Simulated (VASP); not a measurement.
# MgCd3 (Pm-3m) in VASP: single point with r2SCAN+D3(BJ)

Aim: the single point of MgCd3 with r2SCAN+D3(BJ).

All numbers are computed with VASP 6.6.1; they aren't measurements. Logs are shortened: lines on timing, memory, paths and dates and some standing lists are left out, and cuts for length are marked.

## (1) The cell of the first run

Symmetry: Pm-3m, No. 221, cubic system. Conventional cell: a = 4.395 Å, b = 4.395 Å, c = 4.395 Å, α = 90.00°, β = 90.00°, γ = 90.00°. Mg (site symmetry m-3m) has 12 Cd at 3.11 Å within 4.1 Å. Within 4.1 Å of Cd (site symmetry 4/mmm) lie 4 Mg at 3.11 Å and 8 Cd at 3.11 Å.

## (2) Single point, r2SCAN+D3(BJ)

Contents of POSCAR:

```
MgCd3
1.0
    4.3949822200      0.0000000000      0.0000000000
    0.0000000000      4.3949822200      0.0000000000
    0.0000000000      0.0000000000      4.3949822200
Mg Cd
1 3
Direct
    0.0000000000      0.0000000000      0.0000000000
    0.5000000000      0.5000000000      0.0000000000
    0.5000000000      0.0000000000      0.5000000000
    0.0000000000      0.5000000000      0.5000000000
```

Contents of INCAR.step1:

```
PREC     = Accurate       # precision mode
ENCUT    = 520            # plane-wave cutoff, eV
ISMEAR   = -1             # smearing method
SIGMA    = 0.1            # smearing width, eV
LREAL    = F              # projectors in reciprocal space
LASPH    = T              # aspherical terms in the spheres
NELM     = 60             # most SCF steps
NBANDS   = 27             # bands
GGA      = PE             # functional
ALGO     = Normal         # electronic algorithm
EDIFF    = 1E-4           # SCF threshold, eV
LWAVE    = T              # write WAVECAR
LCHARG   = F              # write CHGCAR
```

Contents of INCAR.step2:

```
PREC     = Accurate       # precision mode
ENCUT    = 520            # plane-wave cutoff, eV
EDIFF    = 1E-7           # SCF threshold, eV
ISMEAR   = -1             # smearing method
SIGMA    = 0.1            # smearing width, eV
LREAL    = F              # projectors in reciprocal space
LASPH    = T              # aspherical terms in the spheres
NELM     = 60             # most SCF steps
ALGO     = Normal         # electronic algorithm
ISIF     = 2              # what is computed and relaxed
LWAVE    = F              # write WAVECAR
LCHARG   = F              # write CHGCAR
METAGGA  = R2SCAN         # meta-GGA
LMIXTAU  = T            
IVDW     = 12             # dispersion correction
VDW_S6   = 1.0          
VDW_S8   = 0.78981345   
VDW_A1   = 0.49484001   
VDW_A2   = 5.73083694   
NBANDS   = 27             # bands
ISTART   = 1
```

Contents of KPOINTS:

```
regular mesh
0
Gamma
  4 4 4
```

Potentials or basis: VASP PAW PBE potentials, release 64 (Mg, Cd).

Run with:

```bash
$ cat potpaw_PBE.64/Mg/POTCAR potpaw_PBE.64/Cd/POTCAR > POTCAR
$ cp INCAR.step1 INCAR
$ mpirun -np 1 vasp_std > vasp.out
$ cp INCAR.step2 INCAR
$ mpirun -np 1 vasp_std > vasp.out
```

OUTCAR:

```text
PREC = Accurate
   ENCUT = 520
   EDIFF = 1E-7
   ISMEAR = -1
   LREAL = F
   LASPH = T
   NELM = 60
   ISIF = 2
   METAGGA = R2SCAN
   IVDW = 12
   ISTART = 1
 IVDW          = 12

 ion  position               nearest neighbor table
   1  0.000  0.000  0.000-   2 3.11   3 3.11   4 3.11   3 3.11   4 3.11   2 3.11   4 3.11   4 3.11
                             2 3.11   3 3.11   3 3.11   2 3.11
   2  0.500  0.500  0.000-   1 3.11   3 3.11   4 3.11   3 3.11   4 3.11   1 3.11   3 3.11   3 3.11
                             1 3.11   4 3.11   4 3.11   1 3.11
   3  0.500  0.000  0.500-   1 3.11   2 3.11   4 3.11   1 3.11   2 3.11   2 3.11   4 3.11   2 3.11
                             1 3.11   4 3.11   1 3.11   4 3.11
   4  0.000  0.500  0.500-   1 3.11   2 3.11   3 3.11   1 3.11   2 3.11   1 3.11   3 3.11   1 3.11
                             2 3.11   3 3.11   2 3.11   3 3.11

  LATTYP: Found a simple cubic cell.
 ALAT       =     4.3949822200

  Lattice vectors:

 A1 = (   4.3949822200,   0.0000000000,   0.0000000000)
 A2 = (   0.0000000000,   4.3949822200,   0.0000000000)
 A3 = (   0.0000000000,   0.0000000000,   4.3949822200)

Analysis of symmetry for initial positions (statically):
=====================================================================
 Subroutine PRICEL returns:
 Original cell was already a primitive cell.

 Routine SETGRP: Setting up the symmetry group for a
 simple cubic supercell.

 Subroutine GETGRP returns: Found 48 space group operations
 (whereof 48 operations were pure point group operations)
 out of a pool of 48 trial point group operations.

The static configuration has the point symmetry O_h .

Analysis of symmetry for dynamics (positions and initial velocities):
=====================================================================
 Subroutine PRICEL returns:
 Original cell was already a primitive cell.

 Routine SETGRP: Setting up the symmetry group for a
 simple cubic supercell.

 Subroutine GETGRP returns: Found 48 space group operations
 (whereof 48 operations were pure point group operations)
 out of a pool of 48 trial point group operations.

The dynamic configuration has the point symmetry O_h .

 Subroutine INISYM returns: Found 48 space group operations
 (whereof 48 operations are pure point group operations),
 and found     1 'primitive' translations

----------------------------------------------------------------------------------------

                                     Primitive cell

  volume of cell :      84.8929

  direct lattice vectors                    reciprocal lattice vectors
     4.394982220  0.000000000  0.000000000     0.227532206  0.000000000  0.000000000
     0.000000000  4.394982220  0.000000000     0.000000000  0.227532206  0.000000000
     0.000000000  0.000000000  4.394982220     0.000000000  0.000000000  0.227532206

  length of vectors
     4.394982220  4.394982220  4.394982220     0.227532206  0.227532206  0.227532206

  position of ions in fractional coordinates (direct lattice)
     0.000000000  0.000000000  0.000000000
     0.500000000  0.500000000  0.000000000
     0.500000000  0.000000000  0.500000000
     0.000000000  0.500000000  0.500000000

  ion indices of the primitive-cell ions
   primitive index   ion index
                 1           1
                 2           2
                 3           3
                 4           4

----------------------------------------------------------------------------------------

 KPOINTS: regular mesh

Automatic generation of k-mesh.
 Grid dimensions read from file:
 generate k-points for:    4    4    4

 Generating k-lattice:

  Cartesian coordinates                     Fractional coordinates (reciprocal lattice)
     0.056883052  0.000000000  0.000000000     0.250000000  0.000000000  0.000000000
     0.000000000  0.056883052  0.000000000     0.000000000  0.250000000  0.000000000
     0.000000000  0.000000000  0.056883052     0.000000000  0.000000000  0.250000000

  Length of vectors
     0.056883052  0.056883052  0.056883052

  Shift w.r.t. Gamma in fractional coordinates (k-lattice)
     0.000000000  0.000000000  0.000000000

 Subroutine IBZKPT returns following result:
 ===========================================

 Found     10 irreducible k-points:

 Following reciprocal coordinates:
            Coordinates               Weight
  0.000000  0.000000  0.000000      1.000000
  0.250000  0.000000  0.000000      6.000000
  0.500000  0.000000  0.000000      3.000000
  0.250000  0.250000  0.000000     12.000000
  0.500000  0.250000  0.000000     12.000000
  0.500000  0.500000  0.000000      3.000000
  0.250000  0.250000  0.250000      8.000000
  0.500000  0.250000  0.250000     12.000000
  0.500000  0.500000  0.250000      6.000000
  0.500000  0.500000  0.500000      1.000000
   k-points           NKPTS =     10   k-points in BZ     NKDIM =     10   number of bands    NBANDS=     27
   number of dos      NEDOS =    301   number of ions     NIONS =      4
   total plane-waves  NPLWV =  46656
   dimension x,y,z NGX =    36 NGY =   36 NGZ =   36
   dimension x,y,z NGXF=    72 NGYF=   72 NGZF=   72
   ions per type =               1   3
   NGX,Y,Z   is equivalent  to a cutoff of  13.62, 13.62, 13.62 a.u.
   NGXF,Y,Z  is equivalent  to a cutoff of  27.23, 27.23, 27.23 a.u.
 SYSTEM =  unknown system
   PREC   = accura    normal or accurate (medium, high low for compatibility)
   ISTART =      1    job   : 0-new  1-cont  2-samecut
   ICHARG =      0    charge: 1-file 2-atom 10-const
   ISPIN  =      1    spin polarized calculation?
   LNONCOLLINEAR =      F non collinear calculations
   LSORBIT =      F    spin-orbit coupling
   LASPH  =      T    aspherical Exc in radial PAW
   ENCUT  =  520.0 eV  38.22 Ry    6.18 a.u.   8.17  8.17  8.17*2*pi/ulx,y,z
   NELM   =     60;   NELMIN=  2; NELMDL=  0     # of ELM steps
   EDIFF  = 0.1E-06   stopping-criterion for ELM
   LREAL  =      F    real-space projection
   EDIFFG = 0.1E-05   stopping-criterion for IOM
   NSW    =      0    number of steps for IOM
   IBRION =     -1    ionic relax: 0-MD 1-quasi-New 2-CG
   NFREE  =      0    steps in history (QN), initial steepest desc. (CG)
   ISIF   =      2    stress and relaxation
   ISYM   =      2    0-nonsym 1-usesym 2-fastsym
   POTIM  = 0.5000    time-step for ionic-motion
   TEBEG  =    0.0;   TEEND  =   0.0 temperature during run
   PSTRESS=    0.0 pullay stress
   NELECT =      38.0000    total number of electrons
   NUPDOWN=      -1.0000    fix difference up-down
   EMIN   =  10.00;   EMAX   =-10.00  energy-range for DOS
   EFERMI =   0.00;   METHOD = LEGACY
   ISMEAR =    -1;   SIGMA  =   0.10  broadening in eV -4-tet -1-fermi 0-gaus
   EFERMI_NEDOS =   21; number of points for ismear=-14 and -15
   IALGO  =     38    algorithm
   IMIX   =      4    mixing-type and parameters
     AMIX     =   0.40;   BMIX     =  1.00
     AMIX_MAG =   1.60;   BMIX_MAG =  1.00
  volume/ion in A,a.u.               =      21.22       143.22
  Fermi-wavevector in a.u.,A,eV,Ry     =   1.252311  2.366525 21.337788  1.568283
  Thomas-Fermi vector in A             =   2.386217
   LORBIT       =      0    0 simple, 1 ext, 2 COOP (PROOUT), +10 PAW based schemes
   METAGGA = R2SCAN    functional components
   LHFCALC =     F    Hartree Fock is set to
   AEXX    =    0.0000 exact exchange contribution
   IVDW    =    12    specifies the selected vdW correction
   LEPSILON=     F    determine dielectric tensor
   LRPA    =     F    only Hartree local field effects (RPA)
 non-spin polarized calculation
  energy-cutoff  :      520.00
  volume of cell :       84.89
 maximum number of plane-waves:      2320
 NGX is ok and might be reduce to    36
   NGX = 17   NGY = 17   NGZ = 17

 number of electron      37.9999992 magnetization

 Free energy of the ion-electron system (eV)
  ---------------------------------------------------
  ext. energy  EPLUGINS =         0.00000000
  ---------------------------------------------------
  free energy    TOTEN  =       -64.77431560 eV

  energy without entropy =      -64.72511390  energy(sigma->0) =      -64.74971475

 E-fermi :   3.0471     XC(G=0): -11.3407

 val. band max:        3.0436060929   @ k =   0.5000   0.2500   0.2500
 cond. band min:       3.4060212141   @ k =   0.5000   0.5000   0.5000
 fundamental gap:      0.3624151212
 Fermi energy:         3.0471107508

 k-point     1 :       0.0000    0.0000    0.0000
  band No.  band energies     occupation
      1      -7.1842      2.00000
      2      -7.0452      2.00000
      3      -7.0452      2.00000
      4      -7.0452      2.00000
      5      -6.7879      2.00000
      6      -6.7879      2.00000
[... 19 lines left out ...]
     26      10.4690      0.00000
     27      10.4690      0.00000

 k-point     2 :       0.2500    0.0000    0.0000
  band No.  band energies     occupation
      1      -7.0303      2.00000
      2      -6.9984      2.00000
      3      -6.8954      2.00000
      4      -6.8954      2.00000
      5      -6.7529      2.00000
      6      -6.6366      2.00000
[... 19 lines left out ...]
     26       8.9298      0.00000
     27      11.1562      0.00000

 k-point     3 :       0.5000    0.0000    0.0000
  band No.  band energies     occupation
      1      -6.9443      2.00000
      2      -6.8446      2.00000
      3      -6.6516      2.00000
      4      -6.5952      2.00000
      5      -6.5952      2.00000
      6      -6.4095      2.00000
[... 19 lines left out ...]
     26      12.7905      0.00000
     27      12.7905      0.00000

 k-point     4 :       0.2500    0.2500    0.0000
  band No.  band energies     occupation
      1      -6.9277      2.00000
      2      -6.9160      2.00000
      3      -6.7944      2.00000
      4      -6.7836      2.00000
      5      -6.6502      2.00000
      6      -6.5473      2.00000
[... 19 lines left out ...]
     26       9.2323      0.00000
     27       9.4335      0.00000
[... 96 lines left out ...]
      4      -6.6389      2.00000
      5      -6.6068      2.00000
      6      -6.5658      2.00000
[... 19 lines left out ...]
     26      10.8152      0.00000
     27      11.3416      0.00000

 k-point     9 :       0.5000    0.5000    0.2500
  band No.  band energies     occupation
      1      -6.9233      2.00000
      2      -6.7938      2.00000
      3      -6.7938      2.00000
      4      -6.7913      2.00000
      5      -6.5545      2.00000
      6      -6.5545      2.00000
[... 19 lines left out ...]
     26      12.3876      0.00000
     27      12.7102      0.00000

 k-point    10 :       0.5000    0.5000    0.5000
  band No.  band energies     occupation
      1      -7.0677      2.00000
      2      -6.9021      2.00000
      3      -6.9021      2.00000
      4      -6.9021      2.00000
      5      -6.5776      2.00000
      6      -6.5776      2.00000
[... 19 lines left out ...]
     26      16.5285      0.00000
     27      16.6314      0.00000

------------------------ aborting loop because EDIFF is reached ----------------------------------------

 Edisp (eV)   -0.77537

 E8    (eV) :    -0.2709

  FORCE on cell =-STRESS in cart. coord.  units (eV):
  Direction    XX          YY          ZZ          XY          YZ          ZX
  --------------------------------------------------------------------------------------
  -------------------------------------------------------------------------------------
  Total      -0.88708    -0.88708    -0.88708     0.00000     0.00000     0.00000
  in kB     -16.74183   -16.74183   -16.74183     0.00000     0.00000     0.00000
  external pressure =      -16.74 kB  Pullay stress =        0.00 kB

 VOLUME and BASIS-vectors are now :
 -----------------------------------------------------------------------------
  energy-cutoff  :      520.00
  volume of cell :       84.89
      direct lattice vectors                 reciprocal lattice vectors
     4.394982220  0.000000000  0.000000000     0.227532206  0.000000000  0.000000000
     0.000000000  4.394982220  0.000000000     0.000000000  0.227532206  0.000000000
     0.000000000  0.000000000  4.394982220     0.000000000  0.000000000  0.227532206

 POSITION                                       TOTAL-FORCE (eV/Angst)
 -----------------------------------------------------------------------------------
      0.00000      0.00000      0.00000         0.000000      0.000000      0.000000
      2.19749      2.19749      0.00000         0.000000      0.000000      0.000000
      2.19749      0.00000      2.19749         0.000000      0.000000      0.000000
      0.00000      2.19749      2.19749         0.000000      0.000000      0.000000
 -----------------------------------------------------------------------------------
    total drift:                                0.000000      0.000000      0.000000

  FREE ENERGIE OF THE ION-ELECTRON SYSTEM (eV)
  ---------------------------------------------------
  free  energy   TOTEN  =       -65.5496888495 eV

  energy  without entropy=      -65.5004871513  energy(sigma->0) =      -65.52508800
```

Wall time 3.3 min (1 thread of AMD EPYC 7R13, shared host); peak memory 0.19 GiB.

Results:

```yaml
Free_energy: -65.5497 eV
Pressure: -1.7 GPa
Band_gap_on_the_k_mesh: zero (bands 19 and 20 overlap by 3.36 eV)
Dispersion_energy_per_atom: -0.194 eV
```

Levels at points of the mesh, in eV from the Fermi level:
```tsv
k point	band 15	band 16	band 17	band 18	band 19	band 20	band 21	band 22	band 23	band 24
(0.00, 0.00, 0.00)	-8.62	-8.62	-0.86	-0.86	-0.86	1.00	1.00	2.94	7.42	7.42
(0.50, 0.00, 0.00)	-8.62	-6.86	-6.54	1.58	1.58	2.30	2.30	2.53	2.81	3.42
(0.50, 0.50, 0.00)	-9.10	-4.78	-4.26	-4.26	-3.67	3.85	3.85	4.91	4.93	5.05
(0.50, 0.50, 0.50)	-8.73	-2.52	-2.52	-2.52	-2.45	-1.78	-1.78	-1.78	0.36	13.48
```

Caveat: three body term missing; the PAW data sets were made with another functional, which shifts forces and pressure a little.
